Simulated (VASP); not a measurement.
# Li2BPCO7 (P2_1/m) in VASP: electric field gradients with r2SCAN

Aim: the electric field gradients of Li2BPCO7 with r2SCAN.

Everything below comes from runs of VASP 6.6.1. Logs are shortened: lines on timing, memory, paths and dates and some standing lists are left out, and cuts for length are marked.

## (1) The cell of the first run

Symmetry: P2_1/m, No. 11, monoclinic system. Conventional cell: a = 5.409 Å, b = 5.059 Å, c = 9.428 Å, α = 90.00°, β = 101.91°, γ = 90.00°. Li (site symmetry 1) has 5 O at 1.89 to 2.46 Å and 2 Li at 2.51 to 2.55 Å within 2.6 Å. B (site symmetry m) has 4 O at 1.47 to 1.49 Å within 2.0 Å. P (site symmetry m) has 4 O at 1.51 to 1.58 Å within 2.0 Å. Within 1.7 Å of C (site symmetry m) lie 3 O at 1.26 to 1.39 Å. O (site symmetry m) has 1 C at 1.26 Å within 1.7 Å. Within 1.9 Å of O (site symmetry m) lie 1 C at 1.39 Å and 1 B at 1.49 Å. O (site symmetry m) has 1 C at 1.26 Å within 1.7 Å. O (site symmetry 1) has 1 B at 1.47 Å and 1 P at 1.54 Å within 2.0 Å.

## (2) Electric field gradients, r2SCAN

Input file POSCAR:

```
Li2BPCO7
1.0
    5.4088700000      0.0000000000      0.0000000000
    0.0000000000      5.0594160000      0.0000000000
   -1.9464650000      0.0000000000      9.2253890000
Li B P C O
4 2 2 2 14
Direct
    0.3111980000      0.0015430000      0.2049640000
    0.3111980000      0.4984570000      0.2049640000
    0.6888020000      0.9984570000      0.7950360000
    0.6888020000      0.5015430000      0.7950360000
    0.9377850000      0.2500000000      0.3342640000
    0.0622150000      0.7500000000      0.6657360000
    0.7076910000      0.7500000000      0.4197170000
    0.2923090000      0.2500000000      0.5802830000
    0.7314480000      0.2500000000      0.0757820000
    0.2685520000      0.7500000000      0.9242180000
    0.2380250000      0.7500000000      0.0534500000
    0.9551380000      0.2500000000      0.1790310000
    0.5237740000      0.2500000000      0.1173920000
    0.8168510000      0.4975380000      0.3639510000
    0.8168510000      0.0024620000      0.3639510000
    0.2079860000      0.2500000000      0.4095530000
    0.4248090000      0.7500000000      0.3669200000
    0.5751910000      0.2500000000      0.6330800000
    0.7920140000      0.7500000000      0.5904470000
    0.1831490000      0.9975380000      0.6360490000
    0.1831490000      0.5024620000      0.6360490000
    0.4762260000      0.7500000000      0.8826080000
    0.0448620000      0.7500000000      0.8209690000
    0.7619750000      0.2500000000      0.9465500000
```

Input file INCAR.step1:

```
ALGO     = Normal         # electronic algorithm
EDIFF    = 1E-4           # SCF threshold, eV
ENCUT    = 520            # plane-wave cutoff, eV
GGA      = PE             # functional
ISMEAR   = -1             # smearing method
LASPH    = True           # aspherical terms in the spheres
LCHARG   = False          # write CHGCAR
LREAL    = Auto         
LWAVE    = True           # write WAVECAR
NBANDS   = 78             # bands
NELM     = 100            # most SCF steps
PREC     = Accurate       # precision mode
SIGMA    = 0.02           # smearing width, eV
```

Input file INCAR.step2:

```
ALGO     = Normal         # electronic algorithm
EDIFF    = 1E-8           # SCF threshold, eV
ENCUT    = 520            # plane-wave cutoff, eV
ISIF     = 2              # what is computed and relaxed
ISMEAR   = -1             # smearing method
ISTART   = 1            
LASPH    = True           # aspherical terms in the spheres
LCHARG   = False          # write CHGCAR
LEFG     = True         
LMIXTAU  = True         
LREAL    = Auto         
LWAVE    = False          # write WAVECAR
METAGGA  = R2SCAN         # meta-GGA
NBANDS   = 78             # bands
NELM     = 100            # most SCF steps
PREC     = Accurate       # precision mode
SIGMA    = 0.02           # smearing width, eV
```

Input file KPOINTS:

```
k-points
0
Gamma
  4 5 3
```

Potentials or basis: VASP PAW PBE potentials, release 64 (Li_sv, B, P, C, O).

The run is started by

```
$ cat potpaw_PBE.64/Li_sv/POTCAR potpaw_PBE.64/B/POTCAR potpaw_PBE.64/P/POTCAR potpaw_PBE.64/C/POTCAR potpaw_PBE.64/O/POTCAR > POTCAR
$ cp INCAR.step1 INCAR
$ mpirun -np 1 vasp_std > vasp.out
$ cp INCAR.step2 INCAR
$ mpirun -np 1 vasp_std > vasp.out
```

OUTCAR:

```text
EDIFF = 1E-8
   ENCUT = 520
   ISIF = 2
   ISMEAR = -1
   ISTART = 1
   LASPH = True
   LREAL = Auto
   METAGGA = R2SCAN
   NELM = 100
   PREC = Accurate

 ion  position               nearest neighbor table
   1  0.311  0.002  0.205-  11 1.89  17 1.99  13 1.99  12 2.27   2 2.51   2 2.55
   2  0.311  0.498  0.205-  11 1.89  17 1.99  13 1.99  12 2.27   1 2.51   1 2.55
   3  0.689  0.998  0.795-  24 1.89  18 1.99  22 1.99  23 2.27   4 2.51   4 2.55
   4  0.689  0.502  0.795-  24 1.89  18 1.99  22 1.99  23 2.27   3 2.51   3 2.55
   5  0.938  0.250  0.334-  14 1.47  15 1.47  12 1.49  16 1.49
   6  0.062  0.750  0.666-  20 1.47  21 1.47  23 1.49  19 1.49
   7  0.708  0.750  0.420-  17 1.51  15 1.54  14 1.54  19 1.58
   8  0.292  0.250  0.580-  18 1.51  20 1.54  21 1.54  16 1.58
   9  0.731  0.250  0.076-  24 1.26  13 1.26  12 1.39
  10  0.269  0.750  0.924-  11 1.26  22 1.26  23 1.39
  11  0.238  0.750  0.053-  10 1.26   2 1.89   1 1.89
  12  0.955  0.250  0.179-   9 1.39   5 1.49   1 2.27   2 2.27
  13  0.524  0.250  0.117-   9 1.26   2 1.99   1 1.99
  14  0.817  0.498  0.364-   5 1.47   7 1.54
  15  0.817  0.002  0.364-   5 1.47   7 1.54
  16  0.208  0.250  0.410-   5 1.49   8 1.58
  17  0.425  0.750  0.367-   7 1.51   2 1.99   1 1.99
  18  0.575  0.250  0.633-   8 1.51   4 1.99   3 1.99
  19  0.792  0.750  0.590-   6 1.49   7 1.58
  20  0.183  0.998  0.636-   6 1.47   8 1.54
  21  0.183  0.502  0.636-   6 1.47   8 1.54
  22  0.476  0.750  0.883-  10 1.26   4 1.99   3 1.99
  23  0.045  0.750  0.821-  10 1.39   6 1.49   3 2.27   4 2.27
  24  0.762  0.250  0.947-   9 1.26   4 1.89   3 1.89

  LATTYP: Found a simple monoclinic cell.
 ALAT       =     5.4088700000
 B/A-ratio  =     0.9353924202
 C/A-ratio  =     1.7431544006
 COS(beta)  =    -0.2064449191

  Lattice vectors:

 A1 = (   5.4088700000,   0.0000000000,   0.0000000000)
 A2 = (   0.0000000000,   5.0594160000,   0.0000000000)
 A3 = (  -1.9464650000,   0.0000000000,   9.2253890000)

Analysis of symmetry for initial positions (statically):
=====================================================================
 Subroutine PRICEL returns:
 Original cell was already a primitive cell.

 Routine SETGRP: Setting up the symmetry group for a
 simple monoclinic supercell.

 Subroutine GETGRP returns: Found  4 space group operations
 (whereof  2 operations were pure point group operations)
 out of a pool of  4 trial point group operations.

The static configuration has the point symmetry S_2 .
 The point group associated with its full space group is C_2h.

Analysis of symmetry for dynamics (positions and initial velocities):
=====================================================================
 Subroutine PRICEL returns:
 Original cell was already a primitive cell.

 Routine SETGRP: Setting up the symmetry group for a
 simple monoclinic supercell.

 Subroutine GETGRP returns: Found  4 space group operations
 (whereof  2 operations were pure point group operations)
 out of a pool of  4 trial point group operations.

The dynamic configuration has the point symmetry S_2 .
 The point group associated with its full space group is C_2h.

 Subroutine INISYM returns: Found  4 space group operations
 (whereof  2 operations are pure point group operations),
 and found     1 'primitive' translations

----------------------------------------------------------------------------------------

                                     Primitive cell

  volume of cell :     252.4594

  direct lattice vectors                    reciprocal lattice vectors
     5.408870000  0.000000000  0.000000000     0.184881500  0.000000000  0.039008151
     0.000000000  5.059416000  0.000000000     0.000000000  0.197651270  0.000000000
    -1.946465000  0.000000000  9.225389000     0.000000000  0.000000000  0.108396513

  length of vectors
     5.408870000  5.059416000  9.428495543     0.188951859  0.197651270  0.108396513

  position of ions in fractional coordinates (direct lattice)
     0.311198000  0.001543000  0.204964000
[... 117 lines left out ...]
   NELM   =    100;   NELMIN=  2; NELMDL=  0     # of ELM steps
   EDIFF  = 0.1E-07   stopping-criterion for ELM
   LREAL  =      T    real-space projection
   EDIFFG = 0.1E-06   stopping-criterion for IOM
   NSW    =      0    number of steps for IOM
   IBRION =     -1    ionic relax: 0-MD 1-quasi-New 2-CG
   NFREE  =      0    steps in history (QN), initial steepest desc. (CG)
   ISIF   =      2    stress and relaxation
   ISYM   =      2    0-nonsym 1-usesym 2-fastsym
   POTIM  = 0.5000    time-step for ionic-motion
   TEBEG  =    0.0;   TEEND  =   0.0 temperature during run
   PSTRESS=    0.0 pullay stress
   NELECT =     120.0000    total number of electrons
   NUPDOWN=      -1.0000    fix difference up-down
   EMIN   =  10.00;   EMAX   =-10.00  energy-range for DOS
   EFERMI =   0.00;   METHOD = LEGACY
   ISMEAR =    -1;   SIGMA  =   0.02  broadening in eV -4-tet -1-fermi 0-gaus
   EFERMI_NEDOS =   21; number of points for ismear=-14 and -15
   IALGO  =     38    algorithm
   IMIX   =      4    mixing-type and parameters
     AMIX     =   0.40;   BMIX     =  1.00
     AMIX_MAG =   1.60;   BMIX_MAG =  1.00
  volume/ion in A,a.u.               =      10.52        70.99
  Fermi-wavevector in a.u.,A,eV,Ry     =   1.277629  2.414368 22.209272  1.632335
  Thomas-Fermi vector in A             =   2.410218
   LORBIT       =      0    0 simple, 1 ext, 2 COOP (PROOUT), +10 PAW based schemes
   METAGGA = R2SCAN    functional components
   LHFCALC =     F    Hartree Fock is set to
   AEXX    =    0.0000 exact exchange contribution
   IVDW    =     0    specifies the selected vdW correction
   LEPSILON=     F    determine dielectric tensor
   LRPA    =     F    only Hartree local field effects (RPA)
 non-spin polarized calculation
  energy-cutoff  :      520.00
  volume of cell :      252.46
 maximum number of plane-waves:      6824
   NGX = 21   NGY = 19   NGZ = 35

 number of electron     120.0000034 magnetization

 Free energy of the ion-electron system (eV)
  ---------------------------------------------------
  ext. energy  EPLUGINS =         0.00000000
  ---------------------------------------------------
  free energy    TOTEN  =      -197.93934304 eV

  energy without entropy =     -197.93934304  energy(sigma->0) =     -197.93934304

 E-fermi :   1.0047     XC(G=0):  -9.8402

 val. band max:        0.4290487720   @ k =   0.5000   0.4000  -0.0000
 cond. band min:       6.8861148471   @ k =   0.0000   0.2000   0.3333
 fundamental gap:      6.4570660750
 Fermi energy:         1.0047106565

 k-point     1 :       0.0000    0.0000    0.0000
  band No.  band energies     occupation
      1     -43.9148      2.00000
      2     -43.9147      2.00000
      3     -43.8674      2.00000
      4     -43.8673      2.00000
      5     -22.4575      2.00000
      6     -22.1502      2.00000
[... 1564 lines left out ...]
     71      10.7495      0.00000
     72      10.7797      0.00000
 [bands above 72 left out]

------------------------ aborting loop because EDIFF is reached ----------------------------------------

  FORCE on cell =-STRESS in cart. coord.  units (eV):
  Direction    XX          YY          ZZ          XY          YZ          ZX
  --------------------------------------------------------------------------------------
  -------------------------------------------------------------------------------------
  Total       -9.1121535     -6.8230159     -8.5929333      0.0000000      0.0000000      0.1428510
  in kB      -57.8282418    -43.3007429    -54.5331274      0.0000000      0.0000000      0.9065720
  external PRESSURE =     -51.8873707 kB  Pullay stress =       0.0000000 kB

 VOLUME and BASIS-vectors are now :
 -----------------------------------------------------------------------------
  energy-cutoff  :      520.00
  volume of cell :      252.46
      direct lattice vectors                 reciprocal lattice vectors
     5.408870000  0.000000000  0.000000000     0.184881500  0.000000000  0.039008151
     0.000000000  5.059416000  0.000000000     0.000000000  0.197651270  0.000000000
    -1.946465000  0.000000000  9.225389000     0.000000000  0.000000000  0.108396513

 POSITION                                       TOTAL-FORCE (eV/Angst)
 -----------------------------------------------------------------------------------
      1.28427      0.00781      1.89087         0.044611      0.009026     -0.034873
      1.28427      2.52190      1.89087         0.044611     -0.009026     -0.034873
      2.17813      5.05161      7.33452        -0.044611     -0.009026      0.034873
      2.17813      2.53751      7.33452        -0.044611      0.009026      0.034873
      4.42172      1.26485      3.08372         0.144799     -0.000000     -0.035477
     -0.95932      3.79456      6.14167        -0.144799     -0.000000      0.035477
[... 16 lines left out ...]
     -1.35533      3.79456      7.57376         0.256877     -0.000000     -0.051947
      2.27900      1.26485      8.73229        -0.145725     -0.000000      0.476952
 -----------------------------------------------------------------------------------
    total drift:                               -0.000000      0.000000      0.000000

  FREE ENERGIE OF THE ION-ELECTRON SYSTEM (eV)
  ---------------------------------------------------
  free  energy   TOTEN  =      -197.9393430405 eV

  energy  without entropy=     -197.9393430405  energy(sigma->0) =     -197.93934304

 Electric field gradients (V/A^2)
---------------------------------------------------------------------
 ion       V_xx      V_yy      V_zz      V_xy      V_xz      V_yz
---------------------------------------------------------------------
   1       0.178     0.974    -1.153    -0.076     0.014     0.331
   2       0.178     0.974    -1.153     0.076     0.014    -0.331
   3       0.178     0.974    -1.153    -0.076     0.014     0.331
   4       0.178     0.974    -1.153     0.076     0.014    -0.331
   5       3.571     1.334    -4.905     0.000    -1.545    -0.000
   6       3.571     1.334    -4.905    -0.000    -1.545     0.000
[... 16 lines left out ...]
  23       8.531   -88.733    80.202    -0.000    83.383     0.000
  24    -106.469     6.735    99.735     0.000   -76.389    -0.000
---------------------------------------------------------------------

 Electric field gradients after diagonalization (V/A^2)
 (convention: |V_zz| > |V_xx| > |V_yy|)
----------------------------------------------------------------------
 ion       V_xx      V_yy      V_zz     asymmetry (V_yy - V_xx)/ V_zz
----------------------------------------------------------------------
   1       1.031     0.173    -1.204       0.713
   2       1.031     0.173    -1.204       0.713
   3       1.031     0.173    -1.204       0.713
   4       1.031     0.173    -1.204       0.713
   5       3.844     1.334    -5.178       0.485
   6       3.844     1.334    -5.178       0.485
[... 16 lines left out ...]
  23     -88.733   -46.391   135.124       0.313
  24     124.950     6.735  -131.684       0.898
----------------------------------------------------------------------

           NMR quadrupolar parameters

 Cq : quadrupolar parameter    Cq=e*Q*V_zz/h
 eta: asymmetry parameters     (V_yy - V_xx)/ V_zz
 Q  : nuclear electric quadrupole moment in mb (millibarn)
----------------------------------------------------------------------
 ion       Cq(MHz)       eta       Q (mb)
----------------------------------------------------------------------
   1      -0.003       0.713       1.000
   2      -0.003       0.713       1.000
   3      -0.003       0.713       1.000
   4      -0.003       0.713       1.000
   5      -0.013       0.485       1.000
   6      -0.013       0.485       1.000
[... 16 lines left out ...]
  23       0.327       0.313       1.000
  24      -0.318       0.898       1.000
----------------------------------------------------------------------
```

Run time: 54 min. Hardware: 1 thread of Intel Xeon Platinum 8259CL at 2.50GHz (Skylake/Cascade Lake), shared host; peak memory 0.52 GiB.

What came out:

```
Free energy                             : -197.9393 eV
Largest force                           : 0.898 eV/Å
Band gap on the k mesh                  : 6.46 eV (least direct gap 6.52 eV)
Largest electric field gradient by atom : Li -1.2; B -5.2; P -52.7; C +35.6; O -131.7, +135.1, -136.7, +146.1, +118.1, +91.3 (each value once) V/Å²
```

Forces in eV/Å, atoms in the order of the input:
```
Li   0.045  0.009 -0.035
Li   0.045 -0.009 -0.035
Li  -0.045 -0.009  0.035
Li  -0.045  0.009  0.035
B    0.145  0.000 -0.035
B   -0.145  0.000  0.035
P   -0.394  0.000 -0.047
P    0.394  0.000  0.047
C    0.155  0.000 -0.176
C   -0.155  0.000  0.176
O    0.146  0.000 -0.477
O   -0.257  0.000  0.052
O    0.461  0.000 -0.009
O   -0.103  0.315  0.236
O   -0.103 -0.315  0.236
O   -0.164  0.000  0.517
O    0.883  0.000  0.165
O   -0.883  0.000 -0.165
O    0.164  0.000 -0.517
O    0.103  0.315 -0.236
O    0.103 -0.315 -0.236
O   -0.461  0.000  0.009
O    0.257  0.000 -0.052
O   -0.146  0.000  0.477
```

Electric field gradients, principal values (V/Å²):
```tsv
atom	least	middle	greatest (by size)
1 Li	0.173	1.031	-1.204
2 Li	0.173	1.031	-1.204
3 Li	0.173	1.031	-1.204
4 Li	0.173	1.031	-1.204
5 B	1.334	3.844	-5.178
6 B	1.334	3.844	-5.178
7 P	19.296	33.356	-52.653
8 P	19.296	33.356	-52.653
9 C	-0.413	-35.204	35.617
10 C	-0.413	-35.204	35.617
11 O	6.735	124.950	-131.684
12 O	-46.391	-88.733	135.124
13 O	9.972	126.724	-136.697
14 O	-68.283	-77.791	146.075
15 O	-68.283	-77.791	146.075
16 O	-8.591	-109.476	118.067
17 O	-32.367	-58.895	91.262
18 O	-32.367	-58.895	91.262
19 O	-8.591	-109.476	118.067
20 O	-68.283	-77.791	146.075
21 O	-68.283	-77.791	146.075
22 O	9.972	126.724	-136.697
23 O	-46.391	-88.733	135.124
24 O	6.735	124.950	-131.684
```

Caveat: the cutoff is under 1.25 times the usual one of these potentials, so pressure, stress and relaxed cells hold a basis-set (Pulay) error; without QUAD_EFG the Cq values of the log hold for a quadrupole moment of 1 mb, not for the nuclei; the PAW data sets were made with another functional, which shifts forces and pressure a little. A k mesh can miss the band edges.
